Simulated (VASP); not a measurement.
# Si14GeC16 (a cell with a defect) in VASP: notebook, part 2 of 2

VASP 6.6.1. The steps go on from the part before.

## (3) Single point, PBE

INCAR

```
ALGO     = Normal         # electronic algorithm
EDIFF    = 1E-6           # SCF threshold, eV
ENCUT    = 520            # plane-wave cutoff, eV
GGA      = PE             # functional
GGA_COMPAT= False        
ISIF     = 2              # what is computed and relaxed
ISMEAR   = -1             # smearing method
LASPH    = True           # aspherical terms in the spheres
LCHARG   = False          # write CHGCAR
LREAL    = Auto         
LWAVE    = False          # write WAVECAR
NBANDS   = 88             # bands
NELECT   = 136.0        
NELM     = 120            # most SCF steps
PREC     = Accurate       # precision mode
SIGMA    = 0.01           # smearing width, eV
```

KPOINTS

```
Automatic mesh
0
Gamma
  1 1 1
  0.25 0.25 0.25
```

POSCAR

```
Si14GeC16
1.0
    6.1879230300      0.0000000600      0.0000000000
   -3.0939615600      5.3588985100      0.0000000000
    0.0000000000      0.0000000000     10.1287833600
Si Ge C
14 1 16
Direct
    0.3336137836      0.1709440808      0.9280022749
   -0.0060787112     -0.0053848752      0.1916643817
    0.3386363815      0.6715189648      0.9374158438
    0.1578146965      0.7996619049      0.4380348401
    0.0032661064      0.5303302525      0.6929588432
   -0.0051597255      0.4903558064      0.1893317225
    0.8418041434      0.1716505636      0.9292353944
    0.6586188261      0.3208218923      0.4433062531
    0.5093619869      0.0169422819      0.6883559212
    0.4951339963     -0.0043012626      0.1858210343
    0.8408030998      0.6782136185      0.9369484629
    0.6350437327      0.7984956151      0.4386143767
    0.5318008544      0.5259838310      0.6928142059
    0.4896687350      0.4900456625      0.1874473895
    0.1159001959      0.2316565598      0.5778713782
    0.3526498372      0.1911633476      0.7450750729
    0.1565777639      0.3234901701      0.2412379565
   -0.0392203955     -0.0746860566      0.4906593244
    0.0034105563      0.0055903279      0.0020937362
    0.3451607701      0.6813097827      0.7511954526
    0.1602763316      0.8240831548      0.2487231596
   -0.0108906918      0.4757186567      0.5101531760
    0.0018161982      0.5034844371      0.0004205836
    0.8461714325      0.1927463167      0.7451201918
    0.6601028573      0.3283960234      0.2525768307
    0.4908429426     -0.0155149476      0.5013054204
    0.5044952924      0.0070469649     -0.0020097182
    0.8491357041      0.6901143849      0.7558914756
    0.6530480551      0.8226948043      0.2483062290
    0.4919079670      0.4811429001      0.5095075901
    0.5039918059      0.5023868179     -0.0002804878
```

Potentials or basis: VASP PAW PBE potentials, release 64 (Si, Ge_d, C).

Command:

```bash
$ cat potpaw_PBE.64/Si/POTCAR potpaw_PBE.64/Ge_d/POTCAR potpaw_PBE.64/C/POTCAR > POTCAR
$ mpirun -np 1 vasp_std > vasp.out
```

OUTCAR:

```text
EDIFF = 1E-6
   ENCUT = 520
   GGA = PE
   ISIF = 2
   ISMEAR = -1
   LASPH = True
   LREAL = Auto
   NELECT = 136.0
   NELM = 120
   PREC = Accurate

 ion  position               nearest neighbor table
   1  0.334  0.171  0.928-  16 1.86  31 1.92  19 1.92  27 1.93   9 3.00   7 3.05  11 3.05  13 3.05
                             3 3.08   3 3.11  14 3.14  11 3.14   7 3.14
   2  0.994  0.995  0.192-  17 1.83  21 1.90  29 1.91  19 1.92   6 3.06  14 3.07  11 3.09  10 3.09
                            10 3.10  14 3.12   6 3.12
   3  0.339  0.672  0.937-  20 1.89  27 1.90  31 1.90  23 1.91  10 3.06   5 3.06  13 3.07   1 3.08
                             7 3.08  11 3.09  14 3.10  11 3.10   7 3.11   1 3.11   9 3.13   6 3.15
[... 777 lines left out ...]
  external PRESSURE =     100.6540421 kB  Pullay stress =       0.0000000 kB

 VOLUME and BASIS-vectors are now :
 -----------------------------------------------------------------------------
  energy-cutoff  :      520.00
  volume of cell :      335.88
      direct lattice vectors                 reciprocal lattice vectors
     6.187923030  0.000000060  0.000000000     0.161605112  0.093302757  0.000000000
    -3.093961560  5.358898510  0.000000000    -0.000000002  0.186605511  0.000000000
     0.000000000  0.000000000 10.128783360     0.000000000  0.000000000  0.098728541

 POSITION                                       TOTAL-FORCE (eV/Angst)
 -----------------------------------------------------------------------------------
      1.53548      0.91607      9.39953        -0.090484      0.039733      0.276310
      3.07301      5.33004      1.94133        -0.102636      0.221415      0.090726
      0.01780      3.59860      9.49488        -0.169120      0.027093      0.020443
     -1.49758      4.28531      4.43676         0.221979     -0.263326      0.095342
     -1.62061      2.84199      7.01883         0.012892     -0.176637     -0.059440
      4.63885      2.62777      1.91770        -0.018978      0.019630     -0.188192
[... 23 lines left out ...]
      1.55525      2.57840      5.16069        -0.105313     -0.395485      0.267242
      1.56430      2.69224     10.12594         0.021447      0.002597     -0.071464
 -----------------------------------------------------------------------------------
    total drift:                                0.003506     -0.021935      0.007491

  FREE ENERGIE OF THE ION-ELECTRON SYSTEM (eV)
  ---------------------------------------------------
  free  energy   TOTEN  =      -212.5356205315 eV

  energy  without entropy=     -212.5356111244  energy(sigma->0) =     -212.53561583
```

OSZICAR:

```text
N       E                     dE             d eps       ncg     rms          rms(c)
DAV:   1     0.816489887836E+03    0.81649E+03   -0.59513E+04  1368   0.183E+03
DAV:   2    -0.910074680779E+02   -0.90750E+03   -0.83721E+03  1248   0.540E+02
DAV:   3    -0.230239254686E+03   -0.13923E+03   -0.13621E+03  1200   0.132E+02
DAV:   4    -0.238926192492E+03   -0.86869E+01   -0.86388E+01  1368   0.393E+01
DAV:   5    -0.239225159158E+03   -0.29897E+00   -0.29853E+00  1344   0.644E+00    0.332E+01
DAV:   6    -0.213575045451E+03    0.25650E+02   -0.94246E+01  1288   0.259E+01    0.153E+01
DAV:   7    -0.213287678095E+03    0.28737E+00   -0.18237E+01  1376   0.109E+01    0.854E+00
DAV:   8    -0.212645532360E+03    0.64215E+00   -0.73806E+00  1264   0.634E+00    0.474E+00
DAV:   9    -0.212604275331E+03    0.41257E-01   -0.19357E+00  1384   0.341E+00    0.226E+00
DAV:  10    -0.212533936911E+03    0.70338E-01   -0.79864E-01  1352   0.187E+00    0.895E-01
DAV:  11    -0.212534784913E+03   -0.84800E-03   -0.81584E-02  1232   0.830E-01    0.392E-01
DAV:  12    -0.212535317571E+03   -0.53266E-03   -0.11066E-02  1368   0.338E-01    0.251E-01
DAV:  13    -0.212535635128E+03   -0.31756E-03   -0.47671E-03  1264   0.159E-01    0.129E-01
DAV:  14    -0.212535712847E+03   -0.77719E-04   -0.34945E-03  1344   0.109E-01    0.813E-02
DAV:  15    -0.212535629579E+03    0.83269E-04   -0.15260E-03  1312   0.702E-02    0.338E-02
DAV:  16    -0.212535620474E+03    0.91050E-05   -0.14544E-04  1208   0.317E-02    0.128E-02
DAV:  17    -0.212535620772E+03   -0.29887E-06   -0.26875E-05  1288   0.128E-02    0.667E-03
DAV:  18    -0.212535620531E+03    0.24094E-06   -0.36179E-06   744   0.546E-03
   1 F= -.21253562E+03 E0= -.21253562E+03  d E =-.940705E-05
```

stdout:

```text
POSCAR found type information on POSCAR SiGeC
 POSCAR found :  3 types and      31 ions
 scaLAPACK will be used
 LDA part: xc-table for (Slater+PW92), standard interpolation
 POSCAR, INCAR and KPOINTS ok, starting setup
 FFT: planning ... GRIDC
 FFT: planning ... GRID_SOFT
 FFT: planning ... GRID
 WAVECAR not read
 entering main loop
 the old and the new charge density differ
 old charge density:   134.00000 new  136.00000
    0.332E+01
```

It took 4.9 min on 1 thread of Intel Xeon Platinum 8375C at 2.90GHz (Ice Lake), shared host; peak memory 0.47 GiB.

What came out:

```
Free energy   : -212.5356 eV
Largest force : 0.489 eV/Å
```

Forces in eV/Å, atoms in the order of the input:
```
Si  -0.090  0.040  0.276
Si  -0.103  0.221  0.091
Si  -0.169  0.027  0.020
Si   0.222 -0.263  0.095
Si   0.013 -0.177 -0.059
Si  -0.019  0.020 -0.188
Si  -0.075  0.115  0.057
Si   0.208 -0.051  0.021
Si   0.306  0.000 -0.062
Si  -0.129  0.091  0.020
Si   0.043 -0.079  0.002
Si   0.166  0.199 -0.240
Si   0.058  0.220 -0.054
Si  -0.265 -0.116  0.157
Ge  -0.047  0.016 -0.052
C   -0.075  0.097 -0.067
C    0.387 -0.113  0.028
C   -0.167  0.227  0.088
C    0.080 -0.064 -0.068
C   -0.093  0.079  0.029
C    0.237 -0.079 -0.039
C   -0.188  0.224 -0.121
C   -0.005  0.008 -0.035
C   -0.217  0.067 -0.131
C    0.122 -0.096 -0.044
C   -0.135  0.008  0.015
C    0.014 -0.069 -0.018
C   -0.200 -0.084  0.020
C    0.207 -0.076  0.063
C   -0.105 -0.395  0.267
C    0.021  0.003 -0.071
```

Caveat: the k points lie up to 1.17 Å⁻¹ apart; the cell carries a net charge on a neutralising background, which shifts energy and pressure; the cell is charged against a uniform background, so pressure and absolute levels hang on convention.

## (4) Single point, PBE

INCAR

```
PREC = Accurate ; ENCUT = 520
EDIFF = 1E-6 ; ISMEAR = -1
SIGMA = 0.01 ; LREAL = Auto
LASPH = T ; NELM = 120
ALGO = Normal ; ISIF = 2
LWAVE = F ; LCHARG = T
GGA = PE ; LELF = T
LVHAR = T ; NBANDS = 88
NELECT = 136.0 ; GGA_COMPAT = F
```

KPOINTS is that of step 3.

POSCAR

```
Si14GeC16
1.0
    6.1879230300      0.0000000600      0.0000000000
   -3.0939615600      5.3588985100      0.0000000000
    0.0000000000      0.0000000000     10.1287833600
Si Ge C
14 1 16
Direct
    0.3353126865      0.1710060338      0.9294223862
   -0.0046891935     -0.0014881789      0.1906870679
    0.3395275775      0.6724758778      0.9377207175
    0.1560269705      0.8098080198      0.4379042223
    0.0101553051      0.5254180489      0.6925661998
   -0.0009053444      0.4934866736      0.1891861966
    0.8386281958      0.1744477803      0.9336833126
    0.6597493194      0.3212173093      0.4400510744
    0.5033054242      0.0113790119      0.6885848726
    0.4949828008     -0.0036669905      0.1858252796
    0.8422293680      0.6779546100      0.9368497343
    0.6451906205      0.8099395712      0.4368979810
    0.5241187359      0.5120847061      0.6951242563
    0.4892964202      0.4917383611      0.1872487477
    0.1379720452      0.2725742966      0.5022102674
    0.3538919931      0.1832923271      0.7506648854
    0.1587821448      0.3260776421      0.2483317009
   -0.0414773788     -0.0721663224      0.4984518693
    0.0025883940      0.0070788801      0.0016175684
    0.3474426018      0.6778956482      0.7510778669
    0.1618762378      0.8278046285      0.2492660678
   -0.0108131120      0.4843458027      0.5075756700
    0.0045532587      0.5071085027      0.0023891320
    0.8329537570      0.1971322928      0.7519068904
    0.6619284544      0.3304964550      0.2515789813
    0.4913685335     -0.0130920616      0.5006468023
    0.5025689132      0.0064347122      0.0003303457
    0.8522906514      0.6819302403      0.7557971898
    0.6540963213      0.8254054359      0.2483220255
    0.5022107501      0.4890650504      0.5081076194
    0.5042258656      0.5035950886      0.0002133524
```

Potentials or basis: VASP PAW PBE potentials, release 64 (Si, Ge_d, C).

Command:

```bash
$ cat potpaw_PBE.64/Si/POTCAR potpaw_PBE.64/Ge_d/POTCAR potpaw_PBE.64/C/POTCAR > POTCAR
$ mpirun -np 1 vasp_std > vasp.out
```

OUTCAR:

```text
PREC = Accurate
   ENCUT = 520
   EDIFF = 1E-6
   ISMEAR = -1
   LREAL = Auto
   LASPH = T
   NELM = 120
   ISIF = 2
   GGA = PE
   NELECT = 136.0

 ion  position               nearest neighbor table
   1  0.335  0.171  0.929-  16 1.81  27 1.92  31 1.92  19 1.93  13 3.00   9 3.01  11 3.05   7 3.08
                             3 3.09   3 3.10   7 3.10  14 3.13  11 3.14
   2  0.995  0.999  0.191-  17 1.85  21 1.90  19 1.92  29 1.92   6 3.05  14 3.05  10 3.09  11 3.09
[... 778 lines left out ...]
  Total       18.8244134     20.9730392     31.5546479     -1.8360537      6.2383779      0.6175955
  in kB       89.7954466    100.0447334    150.5206902     -8.7582683     29.7580549      2.9460287
  external PRESSURE =     113.4536234 kB  Pullay stress =       0.0000000 kB

 VOLUME and BASIS-vectors are now :
 -----------------------------------------------------------------------------
  energy-cutoff  :      520.00
  volume of cell :      335.88
      direct lattice vectors                 reciprocal lattice vectors
     6.187923030  0.000000060  0.000000000     0.161605112  0.093302757  0.000000000
    -3.093961560  5.358898510  0.000000000    -0.000000002  0.186605511  0.000000000
     0.000000000  0.000000000 10.128783360     0.000000000  0.000000000  0.098728541

 POSITION                                       TOTAL-FORCE (eV/Angst)
 -----------------------------------------------------------------------------------
      1.54580      0.91640      9.41392        -0.110765      0.048939      0.512159
      3.06955      5.35092      1.93143        -0.064530      0.145321      0.001859
      0.02036      3.60373      9.49797        -0.129449     -0.011088      0.055999
     -1.54003      4.33968      4.43544         0.069616      0.001888     -0.032723
     -1.56278      2.81566      7.01485         0.224253     -0.695242      0.086098
      4.65549      2.64455      1.91623         0.014209      0.041271     -0.007516
[... 23 lines left out ...]
      1.59449      2.62085      5.14651        -0.088415     -0.335068      0.216956
      1.56201      2.69872      0.00216         0.058690     -0.026818     -0.001361
 -----------------------------------------------------------------------------------
    total drift:                                0.000765     -0.013490     -0.024352

  FREE ENERGIE OF THE ION-ELECTRON SYSTEM (eV)
  ---------------------------------------------------
  free  energy   TOTEN  =      -213.4152325001 eV

  energy  without entropy=     -213.4149460240  energy(sigma->0) =     -213.41508926
```

OSZICAR:

```text
N       E                     dE             d eps       ncg     rms          rms(c)
DAV:   1     0.817643477735E+03    0.81764E+03   -0.59669E+04  1360   0.182E+03
DAV:   2    -0.955784846437E+02   -0.91322E+03   -0.84980E+03  1280   0.540E+02
DAV:   3    -0.232144483731E+03   -0.13657E+03   -0.13378E+03  1224   0.130E+02
DAV:   4    -0.240584637981E+03   -0.84402E+01   -0.84002E+01  1360   0.383E+01
[... 10 lines left out ...]
DAV:  15    -0.213415287194E+03   -0.82380E-04   -0.14833E-03  1344   0.736E-02    0.708E-02
DAV:  16    -0.213415233136E+03    0.54058E-04   -0.74842E-04  1320   0.418E-02    0.174E-02
DAV:  17    -0.213415233102E+03    0.34452E-07   -0.74872E-05  1256   0.178E-02    0.875E-03
DAV:  18    -0.213415233006E+03    0.95937E-07   -0.20958E-05  1136   0.844E-03    0.683E-03
DAV:  19    -0.213415232500E+03    0.50578E-06   -0.92061E-06   712   0.510E-03
   1 F= -.21341523E+03 E0= -.21341509E+03  d E =-.286476E-03
```

stdout:

```text
POSCAR found type information on POSCAR SiGeC
 POSCAR found :  3 types and      31 ions
 scaLAPACK will be used
 LDA part: xc-table for (Slater+PW92), standard interpolation
 POSCAR, INCAR and KPOINTS ok, starting setup
 FFT: planning ... GRIDC
 FFT: planning ... GRID_SOFT
 FFT: planning ... GRID
 WAVECAR not read
 entering main loop
 the old and the new charge density differ
 old charge density:   134.00000 new  136.00000
    0.335E+01
```

It took 5.3 min on 1 thread of Intel Xeon Platinum 8375C at 2.90GHz (Ice Lake), shared host; peak memory 0.47 GiB.

Results:

* Free energy: -213.4152 eV
* Largest force: 2.360 eV/Å

Forces in eV/Å, atoms in the order of the input:
```
Si  -0.111  0.049  0.512
Si  -0.065  0.145  0.002
Si  -0.129 -0.011  0.056
Si   0.070  0.002 -0.033
Si   0.224 -0.695  0.086
Si   0.014  0.041 -0.008
Si  -0.097  0.124 -0.069
Si   0.151 -0.073 -0.023
Si   0.534 -0.087  0.018
Si  -0.151  0.078  0.098
Si  -0.018 -0.078  0.107
Si   0.165  0.131 -0.092
Si  -0.110  0.201 -0.102
Si  -0.269 -0.057  0.145
Ge   0.027  0.546 -2.296
C   -0.137  0.176  0.173
C    0.343 -0.023  0.332
C    0.057  0.486  0.382
C    0.114 -0.129  0.087
C   -0.070  0.025  0.042
C    0.190 -0.091  0.071
C   -0.293  0.263 -0.085
C    0.070 -0.087  0.041
C   -0.221  0.096  0.202
C    0.140 -0.103 -0.035
C   -0.197  0.040  0.054
C    0.061 -0.104  0.065
C   -0.458 -0.408 -0.037
C    0.194 -0.095  0.091
C   -0.088 -0.335  0.217
C    0.059 -0.027 -0.001
```

Levels at points of the mesh, in eV from the Fermi level:
```
           k point  band 66  band 67  band 68  band 69  band 70  band 71
(0.25, 0.25, 0.25)    -1.59    -0.93    -0.08     0.15     2.40     2.68
```

Caveat: the k points lie up to 1.17 Å⁻¹ apart; the cell carries a net charge on a neutralising background, which shifts energy and pressure; the cell is charged against a uniform background, so pressure and absolute levels hang on convention.

## (5) Single point, PBE

INCAR

```
SYSTEM = Si14GeC16
  ALGO = Normal
  EDIFF = 1E-6
  ENCUT = 520
  GGA = PE
  GGA_COMPAT = .False.
  ISIF = 2
  ISMEAR = -1
  LASPH = .True.
  LCHARG = .False.
  LREAL = Auto
  LWAVE = .False.
  NBANDS = 88
  NELECT = 136.0
  NELM = 120
  PREC = Accurate
  SIGMA = 0.01
```

KPOINTS is that of step 4.

POSCAR

```
Si14GeC16
1.0
    6.1879230300      0.0000000600      0.0000000000
   -3.0939615600      5.3588985100      0.0000000000
    0.0000000000      0.0000000000     10.1287833600
Si Ge C
14 1 16
Direct
    0.3321189810      0.1618412774      0.9330814634
   -0.0048218544     -0.0006025491      0.1884433631
    0.3373161661      0.6653167574      0.9381628239
    0.1567327378      0.8359839214      0.4422261629
    0.0106157770      0.5114651816      0.6880872808
    0.0009419691      0.5024056707      0.1885517670
    0.8313625854      0.1700799051      0.9378296151
    0.6663754227      0.3328305167      0.4402767679
    0.4920912217     -0.0068185709      0.6871451143
    0.4955363717     -0.0028468592      0.1886928501
    0.8395094022      0.6691106284      0.9347434597
    0.6681940659      0.8335324790      0.4410149611
    0.5128834703      0.4899600103      0.6930004079
    0.4982026596      0.4994537525      0.1860858242
    0.1625029210      0.3220087089      0.4443270075
    0.3481076021      0.1616949785      0.7549086330
    0.1648323836      0.3352291496      0.2454287856
   -0.0150205352     -0.0166627524      0.4981707892
   -0.0019367029      0.0018584043      0.0008535082
    0.3435517462      0.6608736801      0.7514086075
    0.1636323450      0.8346769363      0.2510920522
   -0.0024136588      0.5038076379      0.5026485234
    0.0041154493      0.5039936835      0.0038283966
    0.8118281860      0.1925186583      0.7556446542
    0.6647582015      0.3337502953      0.2513484502
    0.4953307890     -0.0038278444      0.5001542456
    0.4975828443     -0.0018929319      0.0039559539
    0.8424795899      0.6530937175      0.7563547099
    0.6589277919      0.8308317376      0.2500727787
    0.5107288334      0.5028975571      0.5042717194
    0.5030050888      0.4988930029      0.0008716743
```

Command:

```bash
$ cat potpaw_PBE.64/Si/POTCAR potpaw_PBE.64/Ge_d/POTCAR potpaw_PBE.64/C/POTCAR > POTCAR
$ mpirun -np 1 vasp_std > vasp.out
```

It took 4.5 min on 1 thread of Intel Xeon Platinum 8375C at 2.90GHz (Ice Lake), shared host; peak memory 0.47 GiB.

Results (log left out):

```yaml
Free_energy: -214.6692 eV
Largest_force: 0.663 eV/Å
```

Forces in eV/Å, atoms in the order of the input:
```
Si  -0.130  0.167  0.218
Si  -0.019  0.039 -0.025
Si  -0.122  0.029 -0.043
Si   0.162 -0.092 -0.174
Si   0.154 -0.573  0.123
Si  -0.115  0.102 -0.052
Si  -0.046  0.086 -0.460
Si   0.135 -0.091  0.020
Si   0.538  0.142  0.087
Si  -0.140  0.091  0.024
Si  -0.121 -0.003  0.105
Si   0.059 -0.105  0.002
Si  -0.148  0.283 -0.160
Si  -0.120  0.038  0.021
Ge  -0.025 -0.099  0.085
C   -0.330  0.423 -0.077
C    0.258 -0.067  0.037
C    0.090  0.295  0.050
C    0.126 -0.094  0.095
C   -0.189  0.111 -0.011
C    0.160 -0.140  0.021
C   -0.167  0.073 -0.118
C    0.046 -0.098  0.044
C    0.286 -0.084  0.177
C    0.155 -0.103 -0.020
C   -0.108  0.102 -0.034
C    0.106 -0.038 -0.016
C   -0.653 -0.051 -0.102
C    0.173 -0.116  0.079
C   -0.100 -0.137  0.124
C    0.084 -0.090 -0.022
```

Levels at points of the mesh, in eV from the Fermi level:
| k point | band 65 | band 66 | band 67 | band 68 | band 69 | band 70 | band 71 | band 72 |
| --- | --- | --- | --- | --- | --- | --- | --- | --- |
| (0.25, 0.25, 0.25) | -2.24 | -1.86 | -1.10 | -0.21 | 0.26 | 2.35 | 2.53 | 2.72 |

Caveat: the k points lie up to 1.17 Å⁻¹ apart; the cell carries a net charge on a neutralising background, which shifts energy and pressure; the cell is charged against a uniform background, so pressure and absolute levels hang on convention.
